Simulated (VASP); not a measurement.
CdSnAs2:

```xyz
8
Lattice="-3.0563 3.0563 6.0024 3.0563 -3.0563 6.0024 3.0563 3.0563 -6.0024" Properties=species:S:1:pos:R:3 pbc="T T T"
Cd   -3.0563    3.0563    6.0024
Cd    0.0000    3.0563    3.0012
Sn    3.0563    0.0000    3.0012
Sn    0.0000    0.0000    6.0024
As    1.5282    1.5192    4.5018
As    4.5756    1.5282    1.5006
As    1.5282    1.5371   -1.5006
As   -1.5192    1.5282    7.5030
```

The cell is a database's computed one.

Base run:

```yaml
Program: VASP 6.6.1
Functional: r2SCAN
Potentials_or_basis: VASP PAW PBE potentials, release 64 (Cd, Sn_d, As)
Cutoff: 520 eV
k_mesh: 8 × 8 × 8
Occupations: gaussian, width 0.03 eV
Spin: no spin polarisation
```

Its results: pressure 0.7 GPa; largest force 0.159 eV/Å.

Question: The run is repeated on the same cell with these changes: functional from r2SCAN to PBE; further incar settings from ALGO = Normal; EDIFF = 1e-06 to ALGO = Fast; EDIFF = 1e-06. What comes out?

Answer: Pressure 2.7 GPa; largest force 0.036 eV/Å.

Caveats: the PAW data sets were made with another functional, which shifts forces and pressure a little (some runs).

Wall times with 8 atoms in the input: PBE band structure, 19 min; r2SCAN band structure, 59 min. They ran on 2 MPI ranks of Intel Xeon Platinum 8375C (Ice Lake). Launch command: `mpirun -np 2 vasp_std > vasp.out`. Each time covers all that its run computed. The hosts were shared, so the times are rough.
